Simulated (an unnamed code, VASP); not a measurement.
## Cross-check of Nb23In8 between VASP and the unnamed code

Aim: how closely do two programs agree when they are given the same cell, functional and k mesh? The cell is taken from a series of runs on this material, whose earlier steps may have relaxed, scaled, displaced or heated it; both programs get it as it stands.

Program: the unnamed code. Level of theory: plane waves, with VASP 6.6.1 beside it; single point at PBEsol. Results are calculated unless marked as measured.

### Step 1. The starting structure

The cell holds 31 atoms: 8 In and 23 Nb. Cell: a = 9.144 Å, b = 9.144 Å, c = 9.144 Å, α = 109.5°, β = 109.5°, γ = 109.5°. It derives from Nb3In. Nearest the centre at fractional (0.375, 0.125, 0.250): Nb12 at 2.67 Å, Nb13 at 2.67 Å, In4 at 2.85 Å, In7 at 2.85 Å, In1 at 2.85 Å, In5 at 2.85 Å, Nb28 at 3.31 Å, Nb27 at 3.31 Å.

### Step 2. VASP: single point, PBEsol

A single point gives forces, pressure and levels at one fixed geometry, so differences don't come from the geometry; what else differs is listed under the comparison.

Lines of VASP's logs that name or quote its potential files are left out.

File INCAR:

```
SYSTEM = Nb23In8
PREC = Accurate
ENCUT = 400
EDIFF = 1E-06
NELM = 200
ISMEAR = 1
SIGMA = 0.2
LREAL = Auto
ALGO = All
GGA = PS
LASPH = .TRUE.
LORBIT = 11
LWAVE = .FALSE.
LCHARG = .FALSE.
NCORE = 8
ISIF = 2
```

File POSCAR:

```
Nb23In8
1.0
   -5.2795026800      5.2795026800      5.2795026800
    5.2795026800     -5.2795026800      5.2795026800
    5.2795026800      5.2795026800     -5.2795026800
In Nb
8 23
Direct
    0.4944161900      0.4868698800      0.4924536800
    0.9949760900      0.9941273800      0.4991512900
    0.9949760900      0.4958248100      0.0008487100
    0.4944161900      0.0019625100      0.0075463200
    0.0131301200      0.0055838100      0.0075463200
    0.5058726200      0.5050239100      0.0008487100
    0.4980374900      0.0055838100      0.4924536800
    0.0041751900      0.5050239100      0.4991512900
    0.8750000000      0.6250000000      0.2500000000
    0.8677435900      0.1177435900      0.7500000000
    0.3822564100      0.6322564100      0.7500000000
    0.6277966900      0.3777966900      0.2500000000
    0.1222033100      0.8722033100      0.2500000000
    0.1250000000      0.3750000000      0.7500000000
    0.6250000000      0.8750000000      0.7500000000
    0.1190978400      0.2487985800      0.3818251700
    0.6198376900      0.7479767000      0.3748995400
    0.6198376900      0.2449381500      0.8718609900
    0.1190978400      0.7372726700      0.8702992600
    0.2550618500      0.6269228400      0.3748995400
    0.7627273300      0.1330265900      0.3818251700
    0.7520233000      0.6269228400      0.8718609900
    0.2512014200      0.1330265900      0.8702992600
    0.3669734100      0.2487985800      0.6297007400
    0.8730771600      0.7479767000      0.6281390100
    0.8730771600      0.2449381500      0.1251004600
    0.3669734100      0.7372726700      0.1181748300
    0.2512014200      0.3809021600      0.1181748300
    0.7520233000      0.8801623100      0.1251004600
    0.7627273300      0.3809021600      0.6297007400
    0.2550618500      0.8801623100      0.6281390100
```

File KPOINTS:

```
Automatic mesh
0
Gamma
3 3 3
0 0 0
```

PAW data sets: In_d and Nb_sv (PBE family, release 64).

Run with:

```bash
$ mpirun -np 8 vasp_std
```

Numbers of over 12 decimals in the logs are rounded to 6 here.

The log of the run:

```text
[banner, memory and clock lines left out]
running    8 mpi-ranks, on    1 nodes
[...]
|                                                                             |
|           W    W    AA    RRRRR   N    N  II  N    N   GGGG   !!!           |
|           W    W   A  A   R    R  NN   N  II  NN   N  G    G  !!!           |
|           W    W  A    A  R    R  N N  N  II  N N  N  G       !!!           |
|           W WW W  AAAAAA  RRRRR   N  N N  II  N  N N  G  GGG   !            |
|           WW  WW  A    A  R   R   N   NN  II  N   NN  G    G                |
|           W    W  A    A  R    R  N    N  II  N    N   GGGG   !!!           |
|                                                                             |
|     For optimal performance we recommend to set                             |
|       NCORE = 2 up to number-of-cores-per-socket                            |
|     NCORE specifies how many cores store one orbital (NPAR=cpu/NCORE).      |
|     This setting can greatly improve the performance of VASP for DFT.       |
[...]
gam= 0.584 trial= 0.360  step=  0.3885 mean=  0.3598
CGA:  34    -0.274125101348E+03   -0.39693E-05   -0.39193E-05  1446   0.940E-05   0.338E-05
 gam= 0.501 g(H,U,f)=  0.807E-05 0.129E-05 0.356E-07 ort(H,U,f) = 0.412E-05-0.713E-06-0.244E-07
 gam= 0.501 trial= 0.363  step=  0.3820 mean=  0.3626
SDA:  35    -0.274125103498E+03   -0.21499E-05   -0.21174E-05  1446   0.518E-05   0.333E-05
 gam= 0.000 g(H,U,f)=  0.416E-05 0.988E-06 0.349E-07 ort(H,U,f) = 0.376E-05-0.405E-06-0.211E-07
 gam= 0.000 trial= 0.365  step=  0.2823 mean=  0.3646
CGA:  36    -0.274125104208E+03   -0.71037E-06   -0.73088E-06  1446   0.541E-05   0.515E-06
 gam= 1.045 g(H,U,f)=  0.330E-05 0.203E-05 0.729E-07 ort(H,U,f) = 0.168E-05-0.113E-05-0.409E-07
 gam= 1.045 trial= 0.356  step=  0.3702 mean=  0.3563
CGA:  37    -0.274125105315E+03   -0.11073E-05   -0.11013E-05  1446   0.345E-05   0.100E-05
 gam= 0.638 g(H,U,f)=  0.267E-05 0.747E-06 0.338E-07 ort(H,U,f) = 0.125E-05-0.241E-06-0.107E-07
 gam= 0.638 trial= 0.358  step=  0.4073 mean=  0.3577
CGA:  38    -0.274125106155E+03   -0.83980E-06   -0.83342E-06  1446   0.318E-05   0.280E-06
 gam= 0.921 g(H,U,f)=  0.224E-05 0.906E-06 0.313E-07 ort(H,U,f) = 0.789E-06-0.488E-06-0.210E-07
 gam= 0.921 trial= 0.363  step=  0.4565 mean=  0.3627
 final diagonalization occupied
   1 F= -.27412511E+03 E0= -.27413110E+03  d E =0.179935E-01
```

Hardware: 8 MPI ranks of AMD EPYC 7R43 (Zen 3), shared host.

OUTCAR, selected parts (step 2):

```text
  Total      -11.8557353    -11.8557353    -14.3483424      0.0000000     -0.0000000     -0.0000000
  in kB      -32.2700800    -32.2700800    -39.0546976      0.0000000     -0.0000000     -0.0000000
  external PRESSURE =     -34.5316192 kB  Pullay stress =       0.0000000 kB

 POSITION                                       TOTAL-FORCE (eV/Angst)
 -----------------------------------------------------------------------------------
      2.56007      2.63975      2.58079         0.028961     -0.000000      0.037280
      2.63079      2.63975      7.86621         0.011718     -0.000000      0.029646
     -2.63079      2.63975      7.86621        -0.011718      0.000000      0.029646
     -2.56007      2.63975      2.58079        -0.028961     -0.000000      0.037280
      0.00000      0.07968      0.05896         0.000000     -0.028961     -0.037280
      0.00000      0.00896      5.33255         0.000000     -0.011718     -0.029646
     -0.00000      5.19982      0.05896         0.000000      0.028961     -0.037280
      5.27950     -0.00896      0.05305        -0.000000      0.011718     -0.029646
      0.00000      2.63975      6.59938         0.000000     -0.000000     -0.000000
      0.00000      7.91925      1.24326         0.000000      0.000000     -0.088228
      5.27950      2.63975      1.39650         0.000000      0.000000      0.088228
      0.00000      2.63975      3.98916         0.000000     -0.000000      0.120555
      5.27950     -2.63975      3.93010         0.000000     -0.000000     -0.120555
      5.27950      2.63975     -1.31988         0.000000     -0.000000     -0.000000
[...]
-----------------------------------------------------------------------------------
    total drift:                                0.001729     -0.000601     -0.000961

  FREE ENERGIE OF THE ION-ELECTRON SYSTEM (eV)
  ---------------------------------------------------
  free  energy   TOTEN  =      -274.1251061550 eV

  energy  without entropy=     -274.1430997006  energy(sigma->0) =     -274.13110400

[... 3 further parts left out ...]
[key lines of the parts left out:]
E-fermi :  10.5529
```

The run ends at a pressure of -3.45 GPa, with forces up to 0.12 eV/Å.

### Step 3. The unnamed code: single point, PBEsol

The unnamed code runs on its default PAW (the set named soft_2) files.

The same cell, functional, mesh and smearing now go to the unnamed code, which takes its cutoff from its data sets.

File input.yaml:

```yaml
crystal:
  lattice:
    - [-5.27950268, 5.27950268, 5.27950268]
    - [5.27950268, -5.27950268, 5.27950268]
    - [5.27950268, 5.27950268, -5.27950268]
  atoms:
    - { symbol: In, position: [0.49441619, 0.48686988, 0.49245368] }
    - { symbol: In, position: [0.99497609, 0.99412738, 0.49915129] }
    - { symbol: In, position: [0.99497609, 0.49582481, 0.00084871] }
    - { symbol: In, position: [0.49441619, 0.00196251, 0.00754632] }
    - { symbol: In, position: [0.01313012, 0.00558381, 0.00754632] }
    - { symbol: In, position: [0.50587262, 0.50502391, 0.00084871] }
    - { symbol: In, position: [0.49803749, 0.00558381, 0.49245368] }
    - { symbol: In, position: [0.00417519, 0.50502391, 0.49915129] }
    - { symbol: Nb, position: [0.875, 0.625, 0.25] }
    - { symbol: Nb, position: [0.86774359, 0.11774359, 0.75] }
    - { symbol: Nb, position: [0.38225641, 0.63225641, 0.75] }
    - { symbol: Nb, position: [0.62779669, 0.37779669, 0.25] }
    - { symbol: Nb, position: [0.12220331, 0.87220331, 0.25] }
    - { symbol: Nb, position: [0.125, 0.375, 0.75] }
    - { symbol: Nb, position: [0.625, 0.875, 0.75] }
    - { symbol: Nb, position: [0.11909784, 0.24879858, 0.38182517] }
    - { symbol: Nb, position: [0.61983769, 0.7479767, 0.37489954] }
    - { symbol: Nb, position: [0.61983769, 0.24493815, 0.87186099] }
    - { symbol: Nb, position: [0.11909784, 0.73727267, 0.87029926] }
    - { symbol: Nb, position: [0.25506185, 0.62692284, 0.37489954] }
    - { symbol: Nb, position: [0.76272733, 0.13302659, 0.38182517] }
    - { symbol: Nb, position: [0.7520233, 0.62692284, 0.87186099] }
    - { symbol: Nb, position: [0.25120142, 0.13302659, 0.87029926] }
    - { symbol: Nb, position: [0.36697341, 0.24879858, 0.62970074] }
    - { symbol: Nb, position: [0.87307716, 0.7479767, 0.62813901] }
    - { symbol: Nb, position: [0.87307716, 0.24493815, 0.12510046] }
    - { symbol: Nb, position: [0.36697341, 0.73727267, 0.11817483] }
    - { symbol: Nb, position: [0.25120142, 0.38090216, 0.11817483] }
    - { symbol: Nb, position: [0.7520233, 0.88016231, 0.12510046] }
    - { symbol: Nb, position: [0.76272733, 0.38090216, 0.62970074] }
    - { symbol: Nb, position: [0.25506185, 0.88016231, 0.62813901] }
hamiltonian:
  xc: pbesol
  pseudopotentials: { kind: paw }
kpoints:
  mp_grid: { grid: [3, 3, 3] }
scf:
  occupations: { method: methfessel_paxton, width: 0.2 }
  n_extra_bands: 11
output:
  forces: true
  eigenvalues: true
```

Run with:

```bash
$ dft run input.yaml --threads 8 --pin off --max-ram 18432MiB --backend cpu --events-out ev --progress --plain --runs-dir out
```

The log of the run:

```text
scf.n_extra_bands = 11 over 202 filled bands (N_el = 403.0): the run solves 213 bands
Engine: dft, aarch64-unknown-linux-gnu
Pseudopotentials: kind: paw
Pseudopotential: In, paw, valence charge 13, recommended cutoff 420 eV (normal), In.paw
Pseudopotential: Nb, paw, valence charge 13, recommended cutoff 420 eV (normal), Nb.paw
Functional definition: PBEsol
  exchange = pbesol_x
  correlation = pbesol_c
Crystal: 31 atoms, lattice volume = 588.625 Å³
Basis set: ecut = 420 eV, 11489 PW (Γ), exchange–correlation on 128×128×128 points (8 copies of the dense FFT grid, shifted against one another)
Bands: 213, of which v1, the nominal top of the filled ones, is band 202 counted from 1 (201 counted from 0)
Symmetry: 8 space group operations
Space group: I-4m2 (ITA 119), of the structure as read, at distance tolerance 8.4e-5 Å
k-points: 6 of 27 (time reversal used)
Non-local potential: In, projectors of the file, l = 0: 2, l = 1: 2, l = 2: 2, l = 3: 2
Non-local potential: Nb, projectors of the file, l = 0: 3, l = 1: 2, l = 2: 2, l = 3: 1
PAW form: soft (Blöchl's): semilocal exchange-correlation on the pseudo side does not see the compensation charge
PAW frozen core: In, regenerated for the run's functional, and the local potential with it (the file was generated under x = pbe(κ = 0.804, μ = 0.219515), c = pbe(β = 0.066725))
PAW frozen core: Nb, regenerated for the run's functional, and the local potential with it (the file was generated under x = pbe(κ = 0.804, μ = 0.219515), c = pbe(β = 0.066725))
PAW one-centre angular grid: In, 590 points (default); XC on 64 Gauss nodes
PAW one-centre angular grid: Nb, 590 points (default); XC on 64 Gauss nodes
Initial density: superposition of atomic densities (neutral atoms: chi_scale 0, normalization atom), corrected by the library's trained network
Initial wavefunctions: pseudopotential atomic-orbital guess
Functional: x = pbesol(κ = 0.804, μ = 0.123457), c = pbesol(β = 0.046)
SCF iter   1: F=—  HF=-147597.271779 eV  |F-HF|=—  |Δ(HF+E_count)|=         —  Δρ=7.14e-3  dr2=5.60e-1  ethr=1.77e-3  ⟨swp⟩=5.2  Hψ=4696  notcnv=0
preconditioner: auto → Kerker (q_TF=auto, 2.561 Å⁻¹)  [metal: Δε(μ)=0.029 eV  Ē_g=6.940 eV  σ=0.200 eV  W_gap=0.12  n_scr=176 (ndim 8)  ℏωp=22.6 eV  f_vac=0.003  D(μ)=35.61/eV (n_scr^D=368)]
SCF iter   2: F=—  HF=-147597.200927 eV  |F-HF|=—  |Δ(HF+E_count)|=   7.09e-2  S|Δr|=    0.00e0  Δρ=3.55e-3  dr2=6.78e-2  ethr=1.39e-4  ⟨swp⟩=1.2  Hψ=1621  notcnv=0
SCF iter   3: F=—  HF=-147597.185487 eV  |F-HF|=—  |Δ(HF+E_count)|=   1.54e-2  S|Δr|=    0.00e0  Δρ=1.53e-3  dr2=1.99e-2  ethr=1.68e-5  ⟨swp⟩=2.0  Hψ=1658  notcnv=0
SCF iter   4: F=—  HF=-147597.182425 eV  |F-HF|=—  |Δ(HF+E_count)|=   3.06e-3  S|Δr|=    0.00e0  Δρ=3.96e-4  dr2=2.34e-3  ethr=4.95e-6  ⟨swp⟩=2.0  Hψ=1671  notcnv=0
SCF iter   5: F=—  HF=-147597.182307 eV  |F-HF|=—  |Δ(HF+E_count)|=   1.19e-4  S|Δr|=    0.00e0  Δρ=2.15e-4  dr2=6.15e-4  ethr=5.81e-7  ⟨swp⟩=2.0  Hψ=1667  notcnv=0
SCF iter   6: F=—  HF=-147597.182266 eV  |F-HF|=—  |Δ(HF+E_count)|=   4.08e-5  S|Δr|=    0.00e0  Δρ=8.05e-5  dr2=9.87e-5  ethr=1.53e-7  ⟨swp⟩=2.0  Hψ=1540  notcnv=0
SCF iter   7: F=—  HF=-147597.180402 eV  |F-HF|=—  |Δ(HF+E_count)|=   1.86e-3  S|Δr|=    0.00e0  Δρ=3.22e-5  dr2=1.67e-5  ethr=2.45e-8  ⟨swp⟩=2.0  Hψ=1602  notcnv=0
SCF iter   8: F=—  HF=-147597.180400 eV  |F-HF|=—  |Δ(HF+E_count)|=   1.83e-6  S|Δr|=    0.00e0  Δρ=7.49e-6  dr2=1.09e-6  ethr=4.13e-9  ⟨swp⟩=2.0  Hψ=1693  notcnv=0
SCF iter   9: F=—  HF=-147597.180400 eV  |F-HF|=—  |Δ(HF+E_count)|=   1.60e-7  S|Δr|=    0.00e0  Δρ=3.66e-6  dr2=3.23e-7  ethr=2.71e-10  ⟨swp⟩=2.0  Hψ=1704  notcnv=0
SCF iter  10: F=—  HF=-147597.180400 eV  |F-HF|=—  |Δ(HF+E_count)|=   3.04e-8  S|Δr|=    0.00e0  Δρ=3.52e-6  dr2=2.42e-7  ethr=2.48e-11  ⟨swp⟩=5.3  Hψ=4247  notcnv=0
SCF iter  11: F=-147597.180400 eV  HF=-147597.180400 eV  |F-HF|=6.75e-9  |Δ(HF+E_count)|=   2.55e-8  S|Δr|=    0.00e0  Δρ=1.16e-6  dr2=1.92e-8  ethr=2.48e-11  ⟨swp⟩=2.0  Hψ=3969  notcnv=0
SCF 1 converged in 11 iterations: F = -147597.180400 eV  dr2 = 1.92e-8
  greatest PAW one-centre occupation: 0.998 electrons in one spin orbital (limit 2), on the Nb atom at site 13 (counted from 0), in its partial waves of l = 0
SCF converged after 11 iterations
Stability not checked: this state was not tested for a lower state beside it, because cold or Methfessel-Paxton smearing, or corrected tetrahedra, fill the levels in a way that the test cannot read (fill_not_monotonic; see scf.lower_state_search)
Free energy (F): -147597.180400 eV
Harris-Foulkes:  -147597.180400 eV  (|F-HF|=6.75e-9)
Internal energy: -147597.198841 eV  (E = F + TS)
E sigma→0 (E₀):  -147597.185010 eV
Entropy (-TS):   0.018441 eV (0.595 meV/atom)
Fermi energy:    16.143820 eV
--- Per-component energies (eV) ---
  E_band       = -1642.834481
  E_kinetic    = 11031.574038
[...]
atom  28  Nb    -0.01715761    -0.01225825     0.01007131
  atom  29  Nb     0.04428931     0.01481983    -0.00817862
  atom  30  Nb    -0.01715761     0.01225825     0.01007131
  atom  31  Nb     0.04428931    -0.01481983    -0.00817862
  max |Σ_I F_I| component: 2.78e-17 eV/Å
--- Band table (eV; the first three rows and the last of 6) ---
  k-point 0: bands = [... 198 lower, 16.3278, 16.4482, 16.4482, 16.5002, 16.5174, 16.6276, 16.6316, 16.6316, ... 7 higher]
  k-point 1: bands = [... 198 lower, 16.0220, 16.0797, 16.1133, 16.1687, 16.2721, 16.2975, 16.3064, 16.3658, ... 7 higher]
  k-point 2: bands = [... 198 lower, 16.0328, 16.0543, 16.1935, 16.2350, 16.2887, 16.3280, 16.3302, 16.3976, ... 7 higher]
  k-point 5: bands = [... 198 lower, 15.8358, 15.8771, 16.0313, 16.0717, 16.1664, 16.1721, 16.1881, 16.2372, ... 7 higher]
```

It took 20 s on 8 threads of Arm Neoverse V2, shared host; peak memory 3.7 GiB.

Reading the cycles: dr2 is the Hartree energy of the density residual (eV), the measure of convergence; HF is the Harris–Foulkes estimate of the energy, which meets the free energy F at convergence.

### Step 4. Comparison

Known differences besides the potentials themselves: the cutoff is 420 eV in the unnamed code and 400 eV in VASP (PREC = Accurate, projectors in real space); the unnamed code makes its cores anew for this functional, VASP keeps those of its PBE data sets. Total energies have different zeros and are not compared.

Forces on 7 of the 31 atoms, those with the largest forces and the largest differences (eV/Å; atoms numbered as in POSCAR):

```tsv
atom	unnamed code x, y, z	VASP x, y, z
In1	0.029, 0.000, 0.039	0.029, 0.000, 0.037
In4	-0.029, 0.000, 0.039	-0.029, 0.000, 0.037
In5	0.000, -0.029, -0.039	0.000, -0.029, -0.037
Nb10	0.000, 0.000, -0.098	0.000, 0.000, -0.088
Nb11	0.000, 0.000, 0.098	0.000, 0.000, 0.088
Nb12	0.000, 0.000, 0.136	0.000, 0.000, 0.121
Nb13	0.000, 0.000, -0.136	0.000, 0.000, -0.121
```

The forces differ by 3.7 meV/Å r.m.s., which is 12.8 % of the r.m.s. force of 0.03 eV/Å (both taken over all components).

### Step 5. Further runs

Further runs change the set-up of one program: the unnamed code's method, potentials or start, or VASP's data sets, cutoff or form of LDA. The table gives the unnamed code less VASP for each quantity, since a change that brings one quantity closer may part another.

```tsv
run	r.m.s. force difference (meV/Å)
as above	3.7
VASP with the data sets In_d_GW and Nb_sv_GW and a cutoff of 570 eV	1.4
```

### Step 6. Results

```json
{
  "r.m.s. force difference (single point, PBEsol)": "3.7 meV/Å"
}
```

In words: The r.m.s. force difference is 3.7 meV/Å (single point, PBEsol), within the 12 meV/Å picked in this series as the mark of a large difference. Single point, PBEsol, VASP with the data sets In_d_GW and Nb_sv_GW and a cutoff of 570 eV: r.m.s. force difference goes from 3.7 to 1.4 meV/Å. How closely two codes agree says nothing of how well the functional describes the real material.

[Lines on the potential files, build, host, timing and source positions are cut from VASP's logs without a mark.]

[Logs are printed without paths, hosts, clocks, repeated set-up lines and the standing remarks that a program may print on its own settings, such as how far it seeks lower states.]

[Hosts, paths, dates, database ids (printed as entryN), source tags and the programs' standing remarks are cut or masked in the printed files.]
